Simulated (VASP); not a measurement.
# EuIn (P4/mmm) in VASP: single point with LDA

Aim: the single point of EuIn with LDA.

Program: VASP 6.6.1. These are calculated values, not measurements. Logs are shortened: lines on timing, memory, paths and dates and some standing lists are left out, and cuts for length are marked.

**1. The cell of the first run**

Symmetry: P4/mmm, No. 123, tetragonal system. Conventional cell: a = 3.795 Å, b = 3.795 Å, c = 4.301 Å, α = 90.00°, β = 90.00°, γ = 90.00°. Eu (site symmetry 4/mmm) has 8 In at 3.44 Å and 6 Eu at 3.79 to 4.30 Å within 4.5 Å. In (site symmetry 4/mmm) has 8 Eu at 3.44 Å and 6 In at 3.79 to 4.30 Å within 4.5 Å.

**2. Single point, LDA, collinear spin, ferromagnetic start**

INCAR reads:

```
SYSTEM = EuIn
PREC = Accurate
ENCUT = 520
EDIFF = 1E-6
ISMEAR = -1
SIGMA = 0.05
LREAL = .FALSE.
LASPH = .TRUE.
NELM = 150
ALGO = Normal
ISIF = 2
LWAVE = .FALSE.
LCHARG = .FALSE.
ISPIN = 2
MAGMOM = 7 0
LORBIT = 11
LMAXMIX = 6
GGA = CA
NBANDS = 26
```

KPOINTS reads:

```
regular mesh
0
G
  9 9 8
  0 0 0
```

POSCAR reads:

```
EuIn
1.0
    3.7945600000      0.0000000000      0.0000000000
    0.0000000000      3.7945600000      0.0000000000
    0.0000000000      0.0000000000      4.3007400000
Eu In
1 1
Direct
    0.0000000000      0.0000000000      0.0000000000
    0.5000000000      0.5000000000      0.5000000000
```

Potentials or basis: VASP PAW PBE potentials, release 64 (Eu, In_d).

On the command line:

```sh
$ cat potpaw_PBE.64/Eu/POTCAR potpaw_PBE.64/In_d/POTCAR > POTCAR
$ mpirun -np 1 vasp_std > vasp.out
```

OUTCAR:

```text
SYSTEM = EuIn
   PREC = Accurate
   ENCUT = 520
   EDIFF = 1E-6
   ISMEAR = -1
   LREAL = .FALSE.
   LASPH = .TRUE.
   NELM = 150
   ISIF = 2
   ISPIN = 2
   LORBIT = 11
   GGA = CA

 ion  position               nearest neighbor table
   1  0.000  0.000  0.000-   2 3.44   2 3.44   2 3.44   2 3.44   2 3.44   2 3.44   2 3.44   2 3.44

   2  0.500  0.500  0.500-   1 3.44   1 3.44   1 3.44   1 3.44   1 3.44   1 3.44   1 3.44   1 3.44

  LATTYP: Found a simple tetragonal cell.
 ALAT       =     3.7945600000
 C/A-ratio  =     1.1333962304

  Lattice vectors:

 A1 = (   3.7945600000,   0.0000000000,   0.0000000000)
 A2 = (   0.0000000000,   3.7945600000,   0.0000000000)
 A3 = (   0.0000000000,   0.0000000000,   4.3007400000)

Analysis of symmetry for initial positions (statically):
=====================================================================
 Subroutine PRICEL returns:
 Original cell was already a primitive cell.

 Routine SETGRP: Setting up the symmetry group for a
 simple tetragonal supercell.

 Subroutine GETGRP returns: Found 16 space group operations
 (whereof 16 operations were pure point group operations)
 out of a pool of 16 trial point group operations.

The static configuration has the point symmetry D_4h.

Analysis of symmetry for dynamics (positions and initial velocities):
=====================================================================
 Subroutine PRICEL returns:
 Original cell was already a primitive cell.

 Routine SETGRP: Setting up the symmetry group for a
 simple tetragonal supercell.

 Subroutine GETGRP returns: Found 16 space group operations
 (whereof 16 operations were pure point group operations)
 out of a pool of 16 trial point group operations.

The dynamic configuration has the point symmetry D_4h.

Analysis of structural, dynamic, and magnetic symmetry:
=====================================================================
 Subroutine PRICEL returns:
 Original cell was already a primitive cell.

 Routine SETGRP: Setting up the symmetry group for a
 simple tetragonal supercell.

 Subroutine GETGRP returns: Found 16 space group operations
 (whereof 16 operations were pure point group operations)
 out of a pool of 16 trial point group operations.

The overall configuration has the point symmetry D_4h.

 Subroutine INISYM returns: Found 16 space group operations
 (whereof 16 operations are pure point group operations),
 and found     1 'primitive' translations

----------------------------------------------------------------------------------------

                                     Primitive cell

  volume of cell :      61.9250

  direct lattice vectors                    reciprocal lattice vectors
     3.794560000  0.000000000  0.000000000     0.263535166  0.000000000  0.000000000
     0.000000000  3.794560000  0.000000000     0.000000000  0.263535166  0.000000000
     0.000000000  0.000000000  4.300740000     0.000000000  0.000000000  0.232518125

  length of vectors
     3.794560000  3.794560000  4.300740000     0.263535166  0.263535166  0.232518125

  position of ions in fractional coordinates (direct lattice)
     0.000000000  0.000000000  0.000000000
     0.500000000  0.500000000  0.500000000

  ion indices of the primitive-cell ions
   primitive index   ion index
                 1           1
                 2           2

----------------------------------------------------------------------------------------

 KPOINTS: regular mesh

Automatic generation of k-mesh.
 Grid dimensions read from file:
 generate k-points for:    9    9    8

 Generating k-lattice:

  Cartesian coordinates                     Fractional coordinates (reciprocal lattice)
     0.029281685  0.000000000  0.000000000     0.111111111  0.000000000  0.000000000
     0.000000000  0.029281685  0.000000000     0.000000000  0.111111111  0.000000000
     0.000000000  0.000000000  0.029064766     0.000000000  0.000000000  0.125000000

  Length of vectors
     0.029281685  0.029281685  0.029064766

  Shift w.r.t. Gamma in fractional coordinates (k-lattice)
     0.000000000  0.000000000  0.000000000

 Subroutine IBZKPT returns following result:
 ===========================================

 Found     75 irreducible k-points:

 Following reciprocal coordinates:
            Coordinates               Weight
  0.000000  0.000000  0.000000      1.000000
  0.111111  0.000000  0.000000      4.000000
  0.222222  0.000000  0.000000      4.000000
  0.333333  0.000000  0.000000      4.000000
  0.444444  0.000000  0.000000      4.000000
  0.111111  0.111111  0.000000      4.000000
[... 16 lines left out ...]
  0.333333  0.111111  0.125000     16.000000
  0.444444  0.111111  0.125000     16.000000
 [... further k-points ...]
   k-points           NKPTS =     75   k-points in BZ     NKDIM =     75   number of bands    NBANDS=     26
   number of dos      NEDOS =    301   number of ions     NIONS =      2
   total plane-waves  NPLWV =  25088
   dimension x,y,z NGX =    28 NGY =   28 NGZ =   32
   dimension x,y,z NGXF=    56 NGYF=   56 NGZF=   64
   ions per type =               1   1
   NGX,Y,Z   is equivalent  to a cutoff of  12.27, 12.27, 12.37 a.u.
   NGXF,Y,Z  is equivalent  to a cutoff of  24.53, 24.53, 24.74 a.u.
 SYSTEM =  EuIn
   PREC   = accura    normal or accurate (medium, high low for compatibility)
   ISTART =      0    job   : 0-new  1-cont  2-samecut
   ICHARG =      2    charge: 1-file 2-atom 10-const
   ISPIN  =      2    spin polarized calculation?
   LNONCOLLINEAR =      F non collinear calculations
   LSORBIT =      F    spin-orbit coupling
   LASPH  =      T    aspherical Exc in radial PAW
   ENCUT  =  520.0 eV  38.22 Ry    6.18 a.u.   7.06  7.06  8.00*2*pi/ulx,y,z
   NELM   =    150;   NELMIN=  2; NELMDL= -5     # of ELM steps
   EDIFF  = 0.1E-05   stopping-criterion for ELM
   LREAL  =      F    real-space projection
   EDIFFG = 0.1E-04   stopping-criterion for IOM
   NSW    =      0    number of steps for IOM
   IBRION =     -1    ionic relax: 0-MD 1-quasi-New 2-CG
   NFREE  =      0    steps in history (QN), initial steepest desc. (CG)
   ISIF   =      2    stress and relaxation
   ISYM   =      2    0-nonsym 1-usesym 2-fastsym
   POTIM  = 0.5000    time-step for ionic-motion
   TEBEG  =    0.0;   TEEND  =   0.0 temperature during run
   PSTRESS=    0.0 pullay stress
   NELECT =      30.0000    total number of electrons
   NUPDOWN=      -1.0000    fix difference up-down
   EMIN   =  10.00;   EMAX   =-10.00  energy-range for DOS
   EFERMI =   0.00;   METHOD = LEGACY
   ISMEAR =    -1;   SIGMA  =   0.05  broadening in eV -4-tet -1-fermi 0-gaus
   EFERMI_NEDOS =   21; number of points for ismear=-14 and -15
   IALGO  =     38    algorithm
   IMIX   =      4    mixing-type and parameters
     AMIX     =   0.40;   BMIX     =  1.00
     AMIX_MAG =   1.60;   BMIX_MAG =  1.00
  volume/ion in A,a.u.               =      30.96       208.95
  Fermi-wavevector in a.u.,A,eV,Ry     =   1.285760  2.429734 22.492862  1.653179
  Thomas-Fermi vector in A             =   2.417875
   LORBIT       =     11    0 simple, 1 ext, 2 COOP (PROOUT), +10 PAW based schemes
   GGA     = CA    functional components
   LHFCALC =     F    Hartree Fock is set to
   AEXX    =    0.0000 exact exchange contribution
   IVDW    =     0    specifies the selected vdW correction
   LEPSILON=     F    determine dielectric tensor
   LRPA    =     F    only Hartree local field effects (RPA)
 spin polarized calculation
  energy-cutoff  :      520.00
  volume of cell :       61.93
 maximum number of plane-waves:      1684
   NGX = 15   NGY = 15   NGZ = 15

 number of electron      29.9999993 magnetization       7.0391130

 Free energy of the ion-electron system (eV)
  ---------------------------------------------------
  ext. energy  EPLUGINS =         0.00000000
  ---------------------------------------------------
  free energy    TOTEN  =       -15.65235601 eV

  energy without entropy =      -15.63008403  energy(sigma->0) =      -15.64122002

 E-fermi :   4.2621     XC(G=0): -10.1078

 val. band max:        4.2615410410   @ k =   0.3333   0.3333   0.0000
 cond. band min:       4.2639088469   @ k =   0.2222   0.1111   0.2500
 fundamental gap:      0.0023678059
 Fermi energy:         4.2621125528

 spin component 1

 k-point     1 :       0.0000    0.0000    0.0000
  band No.  band energies     occupation
      1     -36.9116      1.00000
      2     -15.7870      1.00000
      3     -15.6844      1.00000
      4     -15.6844      1.00000
      5      -9.8889      1.00000
      6      -9.8404      1.00000
[... 18 lines left out ...]
     25       8.8421      0.00000
     26       9.7247      0.00000
[... 644 lines left out ...]
      4     -15.6947      1.00000
      5      -9.8362      1.00000
      6      -9.8344      1.00000
[... 18 lines left out ...]
     25      11.2056      0.00000
     26      11.4113      0.00000

 [... further k-points ...]

 spin component 2

 k-point     1 :       0.0000    0.0000    0.0000
  band No.  band energies     occupation
      1     -34.1231      1.00000
      2     -13.7072      1.00000
      3     -13.5760      1.00000
      4     -13.5760      1.00000
      5      -9.8842      1.00000
      6      -9.8335      1.00000
[... 18 lines left out ...]
     25       9.8787      0.00000
     26      10.2057      0.00000
[... 644 lines left out ...]
      4     -13.5908      1.00000
      5      -9.8292      1.00000
      6      -9.8244      1.00000
[... 18 lines left out ...]
     25      11.8635      0.00000
     26      12.1476      0.00000

 [... further k-points ...]

------------------------ aborting loop because EDIFF is reached ----------------------------------------

  FORCE on cell =-STRESS in cart. coord.  units (eV):
  Direction    XX          YY          ZZ          XY          YZ          ZX
  --------------------------------------------------------------------------------------
  -------------------------------------------------------------------------------------
  Total       -1.5328955     -1.5328955     -2.0515708      0.0000000     -0.0000000      0.0000000
  in kB      -39.6604006    -39.6604006    -53.0800178      0.0000000     -0.0000000      0.0000000
  external PRESSURE =     -44.1336064 kB  Pullay stress =       0.0000000 kB

 VOLUME and BASIS-vectors are now :
 -----------------------------------------------------------------------------
  energy-cutoff  :      520.00
  volume of cell :       61.93
      direct lattice vectors                 reciprocal lattice vectors
     3.794560000  0.000000000  0.000000000     0.263535166  0.000000000  0.000000000
     0.000000000  3.794560000  0.000000000     0.000000000  0.263535166  0.000000000
     0.000000000  0.000000000  4.300740000     0.000000000  0.000000000  0.232518125

 POSITION                                       TOTAL-FORCE (eV/Angst)
 -----------------------------------------------------------------------------------
      0.00000      0.00000      0.00000         0.000000      0.000000      0.000000
      1.89728      1.89728      2.15037         0.000000      0.000000      0.000000
 -----------------------------------------------------------------------------------
    total drift:                                0.000000      0.000000      0.000000

  FREE ENERGIE OF THE ION-ELECTRON SYSTEM (eV)
  ---------------------------------------------------
  free  energy   TOTEN  =       -15.6523560118 eV

  energy  without entropy=      -15.6300840257  energy(sigma->0) =      -15.64122002

 total charge

# of ion       s       p       d       f       tot
--------------------------------------------------
    1        2.048   5.677   0.332   6.613  14.670
    2        0.956   0.645   9.824   0.000  11.425
--------------------------------------------------
tot          3.005   6.322  10.156   6.613  26.095

 magnetization (x)

# of ion       s       p       d       f       tot
--------------------------------------------------
    1       -0.003  -0.081   0.085   6.596   6.597
    2       -0.013   0.025   0.004   0.000   0.017
--------------------------------------------------
tot         -0.016  -0.056   0.089   6.596   6.613
```

Run time: 6 min. Hardware: 1 thread of Oxide Virtual Turin-like, shared host; peak memory 0.29 GiB.

What came out:

```yaml
Free_energy: -15.6524 eV
Pressure: -4.4 GPa
Net_moment: 7.04 μB per cell
Site_moments: Eu +6.60; In +0.02 μB
Valence_electrons_inside_the_program's_atomic_spheres: Eu 14.67; In 11.43
```

Stress tensor (GPa, compression positive):
```
-3.97  0.00  0.00
 0.00 -3.97  0.00
 0.00  0.00 -5.31
```

Caveat: the cell stands under tension; the PAW data sets were made with another functional, which shifts forces and pressure a little; spin-orbit coupling is left out, which moves the levels of the heavy elements; semilocal functionals describe open f shells poorly, which spoils levels, moments and volumes. The state reached can hang on the start; a lower one may exist.
